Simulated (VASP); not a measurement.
# ZrGeS (P4/nmm) in VASP: single point with PBE

Aim: the single point of ZrGeS with PBE.

All numbers are computed with VASP 6.6.1; they aren't measurements. Logs are shortened: lines on timing, memory, paths and dates and some standing lists are left out, and cuts for length are marked.

## 1. The crystal as given

It takes space group P4/nmm (No. 129, tetragonal). Conventional cell: a = 3.648 Å, b = 3.648 Å, c = 8.090 Å, α = 90.00°, β = 90.00°, γ = 90.00°. Zr (site symmetry 4mm) has 5 S at 2.71 to 2.79 Å and 4 Ge at 2.88 Å as nearest neighbours. Around Ge (site symmetry -4m2) lie 4 Ge at 2.58 Å and 4 Zr at 2.88 Å. S (site symmetry 4mm) has 5 Zr at 2.71 to 2.79 Å as nearest neighbours.

The cell comes from a database or a generator and needn't be the stable form of this composition.

## 2. Single point, PBE

File INCAR:

```
SYSTEM = ZrGeS
ALGO     = Fast           ! electronic algorithm
EDIFF    = 1E-6           ! SCF threshold, eV
ENCUT    = 520            ! plane-wave cutoff, eV
GGA      = PE             ! functional
ISIF     = 2              ! what is computed and relaxed
ISMEAR   = 0              ! smearing method
LASPH    = .TRUE.         ! aspherical terms in the spheres
LCHARG   = .TRUE.         ! write CHGCAR
LELF     = .TRUE.         ! ELF
LREAL    = .FALSE.        ! projectors in reciprocal space
LVHAR    = .TRUE.       
LWAVE    = .FALSE.        ! write WAVECAR
NBANDS   = 41             ! bands
NELM     = 100            ! most SCF steps
PREC     = Accurate       ! precision mode
SIGMA    = 0.1            ! smearing width, eV
```

File KPOINTS:

```
k-points
0
G
  10 10 6
  0 0 0
```

File POSCAR:

```
ZrGeS
1.0
    3.6480678083      0.0000000000      0.0000000000
    0.0000000000      3.6480678083      0.0000000000
    0.0000000000      0.0000000000      8.0898421787
Zr Ge S
2 2 2
Direct
    0.0000000000      0.5000000000      0.7237262170
    0.5000000000      0.0000000000      0.2762737830
    0.5000000000      0.5000000000      0.0000000000
    0.0000000000      0.0000000000      0.0000000000
    0.0000000000      0.5000000000      0.3792077859
    0.5000000000      0.0000000000      0.6207922141
```

Potentials or basis: VASP PAW PBE potentials, release 64 (Zr_sv, Ge_d, S).

Run with:

```bash
cat potpaw_PBE.64/Zr_sv/POTCAR potpaw_PBE.64/Ge_d/POTCAR potpaw_PBE.64/S/POTCAR > POTCAR
mpirun -np 1 vasp_std > vasp.out
```

OUTCAR:

```text
SYSTEM = ZrGeS
   EDIFF = 1E-6
   ENCUT = 520
   GGA = PE
   ISIF = 2
   ISMEAR = 0
   LASPH = .TRUE.
   LREAL = .FALSE.
   NELM = 100
   PREC = Accurate

 ion  position               nearest neighbor table
   1  0.000  0.500  0.724-   6 2.71   6 2.71   6 2.71   6 2.71   5 2.79   3 2.88   3 2.88   4 2.88
                             4 2.88
   2  0.500  0.000  0.276-   5 2.71   5 2.71   5 2.71   5 2.71   6 2.79   3 2.88   4 2.88   4 2.88
                             3 2.88
   3  0.500  0.500  0.000-   4 2.58   4 2.58   4 2.58   4 2.58   2 2.88   1 2.88   1 2.88   2 2.88

   4  0.000  0.000  0.000-   3 2.58   3 2.58   3 2.58   3 2.58   2 2.88   2 2.88   1 2.88   1 2.88

   5  0.000  0.500  0.379-   2 2.71   2 2.71   2 2.71   2 2.71   1 2.79
   6  0.500  0.000  0.621-   1 2.71   1 2.71   1 2.71   1 2.71   2 2.79

  LATTYP: Found a simple tetragonal cell.
 ALAT       =     3.6480678083
 C/A-ratio  =     2.2175690266

  Lattice vectors:

 A1 = (   3.6480678083,   0.0000000000,   0.0000000000)
 A2 = (   0.0000000000,   3.6480678083,   0.0000000000)
 A3 = (   0.0000000000,   0.0000000000,   8.0898421787)

Analysis of symmetry for initial positions (statically):
=====================================================================
 Subroutine PRICEL returns:
 Original cell was already a primitive cell.

 Routine SETGRP: Setting up the symmetry group for a
 simple tetragonal supercell.

 Subroutine GETGRP returns: Found 16 space group operations
 (whereof  8 operations were pure point group operations)
 out of a pool of 16 trial point group operations.

The static configuration has the point symmetry D_2d.
 The point group associated with its full space group is D_4h.

Analysis of symmetry for dynamics (positions and initial velocities):
=====================================================================
 Subroutine PRICEL returns:
 Original cell was already a primitive cell.

 Routine SETGRP: Setting up the symmetry group for a
 simple tetragonal supercell.

 Subroutine GETGRP returns: Found 16 space group operations
 (whereof  8 operations were pure point group operations)
 out of a pool of 16 trial point group operations.

The dynamic configuration has the point symmetry D_2d.
 The point group associated with its full space group is D_4h.

 Subroutine INISYM returns: Found 16 space group operations
 (whereof  8 operations are pure point group operations),
 and found     1 'primitive' translations

----------------------------------------------------------------------------------------

                                     Primitive cell

  volume of cell :     107.6628

  direct lattice vectors                    reciprocal lattice vectors
     3.648067808  0.000000000  0.000000000     0.274117712  0.000000000  0.000000000
     0.000000000  3.648067808  0.000000000     0.000000000  0.274117712  0.000000000
     0.000000000  0.000000000  8.089842179     0.000000000  0.000000000  0.123611806

  length of vectors
     3.648067808  3.648067808  8.089842179     0.274117712  0.274117712  0.123611806

  position of ions in fractional coordinates (direct lattice)
     0.000000000  0.500000000  0.723726217
     0.500000000  0.000000000  0.276273783
     0.500000000  0.500000000  0.000000000
     0.000000000  0.000000000  0.000000000
     0.000000000  0.500000000  0.379207786
     0.500000000  0.000000000  0.620792214

  ion indices of the primitive-cell ions
   primitive index   ion index
                 1           1
                 2           2
                 3           3
                 4           4
                 5           5
                 6           6

----------------------------------------------------------------------------------------

 KPOINTS: k-points

Automatic generation of k-mesh.
 Grid dimensions read from file:
 generate k-points for:   10   10    6

 Generating k-lattice:

  Cartesian coordinates                     Fractional coordinates (reciprocal lattice)
     0.027411771  0.000000000  0.000000000     0.100000000  0.000000000  0.000000000
     0.000000000  0.027411771  0.000000000     0.000000000  0.100000000  0.000000000
     0.000000000  0.000000000  0.020601968     0.000000000  0.000000000  0.166666667

  Length of vectors
     0.027411771  0.027411771  0.020601968

  Shift w.r.t. Gamma in fractional coordinates (k-lattice)
     0.000000000  0.000000000  0.000000000

 Subroutine IBZKPT returns following result:
 ===========================================

 Found     84 irreducible k-points:

 Following reciprocal coordinates:
            Coordinates               Weight
  0.000000  0.000000  0.000000      1.000000
  0.100000  0.000000  0.000000      4.000000
  0.200000  0.000000  0.000000      4.000000
  0.300000  0.000000  0.000000      4.000000
  0.400000  0.000000  0.000000      4.000000
  0.500000  0.000000  0.000000      2.000000
[... 16 lines left out ...]
  0.100000  0.000000  0.166667      8.000000
  0.200000  0.000000  0.166667      8.000000
 [... further k-points ...]
   k-points           NKPTS =     84   k-points in BZ     NKDIM =     84   number of bands    NBANDS=     41
   number of dos      NEDOS =    301   number of ions     NIONS =      6
   total plane-waves  NPLWV =  47040
   dimension x,y,z NGX =    28 NGY =   28 NGZ =   60
   dimension x,y,z NGXF=    56 NGYF=   56 NGZF=  120
   ions per type =               2   2   2
   NGX,Y,Z   is equivalent  to a cutoff of  12.76, 12.76, 12.33 a.u.
   NGXF,Y,Z  is equivalent  to a cutoff of  25.52, 25.52, 24.66 a.u.
 SYSTEM =  ZrGeS
   PREC   = accura    normal or accurate (medium, high low for compatibility)
   ISTART =      0    job   : 0-new  1-cont  2-samecut
   ICHARG =      2    charge: 1-file 2-atom 10-const
   ISPIN  =      1    spin polarized calculation?
   LNONCOLLINEAR =      F non collinear calculations
   LSORBIT =      F    spin-orbit coupling
   LASPH  =      T    aspherical Exc in radial PAW
   ENCUT  =  520.0 eV  38.22 Ry    6.18 a.u.   6.78  6.78 15.04*2*pi/ulx,y,z
   NELM   =    100;   NELMIN=  2; NELMDL= -5     # of ELM steps
   EDIFF  = 0.1E-05   stopping-criterion for ELM
   LREAL  =      F    real-space projection
   EDIFFG = 0.1E-04   stopping-criterion for IOM
   NSW    =      0    number of steps for IOM
   IBRION =     -1    ionic relax: 0-MD 1-quasi-New 2-CG
   NFREE  =      0    steps in history (QN), initial steepest desc. (CG)
   ISIF   =      2    stress and relaxation
   ISYM   =      2    0-nonsym 1-usesym 2-fastsym
   POTIM  = 0.5000    time-step for ionic-motion
   TEBEG  =    0.0;   TEEND  =   0.0 temperature during run
   PSTRESS=    0.0 pullay stress
   NELECT =      64.0000    total number of electrons
   NUPDOWN=      -1.0000    fix difference up-down
   EMIN   =  10.00;   EMAX   =-10.00  energy-range for DOS
   EFERMI =   0.00;   METHOD = LEGACY
   ISMEAR =     0;   SIGMA  =   0.10  broadening in eV -4-tet -1-fermi 0-gaus
   EFERMI_NEDOS =   21; number of points for ismear=-14 and -15
   IALGO  =     68    algorithm
   IMIX   =      4    mixing-type and parameters
     AMIX     =   0.40;   BMIX     =  1.00
     AMIX_MAG =   1.60;   BMIX_MAG =  1.00
  volume/ion in A,a.u.               =      17.94       121.09
  Fermi-wavevector in a.u.,A,eV,Ry     =   1.376511  2.601228 25.780064  1.894781
  Thomas-Fermi vector in A             =   2.501749
   LORBIT       =      0    0 simple, 1 ext, 2 COOP (PROOUT), +10 PAW based schemes
   GGA     = PE    functional components
   LHFCALC =     F    Hartree Fock is set to
   AEXX    =    0.0000 exact exchange contribution
   IVDW    =     0    specifies the selected vdW correction
   LEPSILON=     F    determine dielectric tensor
   LRPA    =     F    only Hartree local field effects (RPA)
 non-spin polarized calculation
 RMM-DIIS sequential band-by-band and
 Gauss-broadening in eV      SIGMA  =   0.10
  energy-cutoff  :      520.00
  volume of cell :      107.66
 maximum number of plane-waves:      2936
 NGX is ok and might be reduce to    28
   NGX = 13   NGY = 13   NGZ = 31

 number of electron      64.0000031 magnetization

 Free energy of the ion-electron system (eV)
  ---------------------------------------------------
  ext. energy  EPLUGINS =         0.00000000
  ---------------------------------------------------
  free energy    TOTEN  =       -41.16519032 eV

  energy without entropy =      -41.15659567  energy(sigma->0) =      -41.16089300

 E-fermi :   9.3235     XC(G=0): -11.3958

 val. band max:        9.2866720716   @ k =   0.4000   0.0000   0.1667
 cond. band min:       9.3415002807   @ k =   0.2000   0.1000   0.5000
 fundamental gap:      0.0548282091
 Fermi energy:         9.3234714565

 k-point     1 :       0.0000    0.0000    0.0000
  band No.  band energies     occupation
      1     -40.6237      2.00000
      2     -40.6221      2.00000
      3     -18.6986      2.00000
      4     -18.6488      2.00000
      5     -18.6035      2.00000
      6     -18.6035      2.00000
[... 33 lines left out ...]
     40      12.6514      0.00000
     41      12.6828      0.00000

 k-point     2 :       0.1000    0.0000    0.0000
  band No.  band energies     occupation
      1     -40.6227      2.00000
      2     -40.6212      2.00000
      3     -18.6959      2.00000
      4     -18.6481      2.00000
      5     -18.6213      2.00000
      6     -18.6178      2.00000
[... 33 lines left out ...]
     40      12.2474      0.00000
     41      12.7404      0.00000

 k-point     3 :       0.2000    0.0000    0.0000
  band No.  band energies     occupation
      1     -40.6201      2.00000
      2     -40.6188      2.00000
      3     -18.6915      2.00000
      4     -18.6680      2.00000
      5     -18.6604      2.00000
      6     -18.6460      2.00000
[... 33 lines left out ...]
     40      12.3434      0.00000
     41      12.8838      0.00000

 k-point     4 :       0.3000    0.0000    0.0000
  band No.  band energies     occupation
      1     -40.6169      2.00000
      2     -40.6159      2.00000
      3     -18.7268      2.00000
      4     -18.7248      2.00000
      5     -18.6706      2.00000
      6     -18.6449      2.00000
[... 825 lines left out ...]
     40      12.5776      0.00000
     41      12.7181      0.00000

 k-point    23 :       0.1000    0.0000    0.1667
  band No.  band energies     occupation
      1     -40.6227      2.00000
      2     -40.6212      2.00000
      3     -18.6941      2.00000
      4     -18.6500      2.00000
      5     -18.6220      2.00000
      6     -18.6170      2.00000
[... 33 lines left out ...]
     40      12.4100      0.00000
     41      12.6692      0.00000

 k-point    24 :       0.2000    0.0000    0.1667
  band No.  band energies     occupation
      1     -40.6201      2.00000
      2     -40.6188      2.00000
      3     -18.6905      2.00000
      4     -18.6688      2.00000
      5     -18.6594      2.00000
      6     -18.6473      2.00000
[... 33 lines left out ...]
     40      12.5203      0.00000
     41      13.9053      0.00000

 [... further k-points ...]

------------------------ aborting loop because EDIFF is reached ----------------------------------------

  FORCE on cell =-STRESS in cart. coord.  units (eV):
  Direction    XX          YY          ZZ          XY          YZ          ZX
  --------------------------------------------------------------------------------------
  -------------------------------------------------------------------------------------
  Total        0.0995768      0.0995768     -0.0317088      0.0000000      0.0000000     -0.0000000
  in kB        1.4818459      1.4818459     -0.4718723      0.0000000      0.0000000     -0.0000000
  external PRESSURE =       0.8306065 kB  Pullay stress =       0.0000000 kB

 VOLUME and BASIS-vectors are now :
 -----------------------------------------------------------------------------
  energy-cutoff  :      520.00
  volume of cell :      107.66
      direct lattice vectors                 reciprocal lattice vectors
     3.648067808  0.000000000  0.000000000     0.274117712  0.000000000  0.000000000
     0.000000000  3.648067808  0.000000000     0.000000000  0.274117712  0.000000000
     0.000000000  0.000000000  8.089842179     0.000000000  0.000000000  0.123611806

 POSITION                                       TOTAL-FORCE (eV/Angst)
 -----------------------------------------------------------------------------------
      0.00000      1.82403      5.85483         0.000000     -0.000000      0.045390
      1.82403      0.00000      2.23501        -0.000000     -0.000000     -0.045390
      1.82403      1.82403      0.00000         0.000000      0.000000      0.000000
      0.00000      0.00000      0.00000        -0.000000     -0.000000      0.000000
      0.00000      1.82403      3.06773        -0.000000     -0.000000     -0.002962
      1.82403      0.00000      5.02211         0.000000      0.000000      0.002962
 -----------------------------------------------------------------------------------
    total drift:                               -0.000000      0.000000      0.000000

  FREE ENERGIE OF THE ION-ELECTRON SYSTEM (eV)
  ---------------------------------------------------
  free  energy   TOTEN  =       -41.1651903187 eV

  energy  without entropy=      -41.1565956744  energy(sigma->0) =      -41.16089300
```

Wall time 31 min (1 thread of Intel Xeon Platinum 8488C (Sapphire Rapids), shared host); peak memory 0.44 GiB.

Results:

| Item | Value |
| --- | --- |
| Free energy | -41.1652 eV |
| Pressure | 0.1 GPa |
| Largest force | 0.045 eV/Å |
| Band gap on the k mesh | none (metal or under the smearing width) |

Forces on the atoms (eV/Å):
```
Zr   0.000  0.000  0.045
Zr   0.000  0.000 -0.045
Ge   0.000  0.000  0.000
Ge   0.000  0.000  0.000
S    0.000  0.000 -0.003
S    0.000  0.000  0.003
```
